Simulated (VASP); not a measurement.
**ErO under changes of volume**

One of the cells (16.514 Å³/atom); the others are scaled copies at fixed shape and fractional positions:

```
Er O
1.0
     3.98949    0.00000    0.00000
    -1.99475    3.45500    0.00000
     0.00000    0.00000    4.79235
Er O
2 2
Direct
  0.66667 0.33333 0.25000
  0.33333 0.66667 0.75000
  0.66667 0.33333 0.75000
  0.33333 0.66667 0.25000
```

The cell comes from a database or a generator and needn't be the stable form of this composition.

* Program: VASP 6.6.1
* Functional: PBE
* Potentials or basis: VASP PAW PBE potentials, release 64 (Er, O)
* Cutoff: 520 eV
* k mesh: 8 × 8 × 6
* Occupations: fermi-dirac, width 0.05 eV
* Spin: collinear spin, ferromagnetic start
* Starting moments: [3.0, 3.0, 0.0, 0.0] μB

```csv
volume (Å³/atom),energy over the lowest point (meV/atom),pressure (GPa),moment (μB per cell)
15.219,77.73,12.6,4.44
15.543,55.05,9.6,4.43
15.866,?,?,?
16.514,3.25,2.4,4.19
16.838,0.00,0.5,4.19
17.162,0.50,-1.3,4.18
```

Question: What does the run at 15.866 Å³/atom give?

Answer: Energy over the lowest point 22.55 meV/atom; pressure 7.1 GPa; moment 4.19 μB per cell.

The energies don't lie on one smooth curve, so no fit is given. The run at 15.866 Å³/atom lies farthest off, from a change of basis, grid or state.

Energies are extrapolated to zero smearing.

Caveats: the magnetic or orbital state may not be the lowest; without U or exact exchange the f levels are misplaced, which can close gaps and shift moments and volumes.

Time and hardware: 6 timed runs behind this (PBE equation of state; inputs of 4 atoms) took 6.1 to 25 min of wall time each (median 13 min), on one MPI rank of Intel Xeon 6975P-C (Granite Rapids). Launch command: `mpirun -np 1 vasp_std > vasp.out`. The hosts were shared with other jobs.
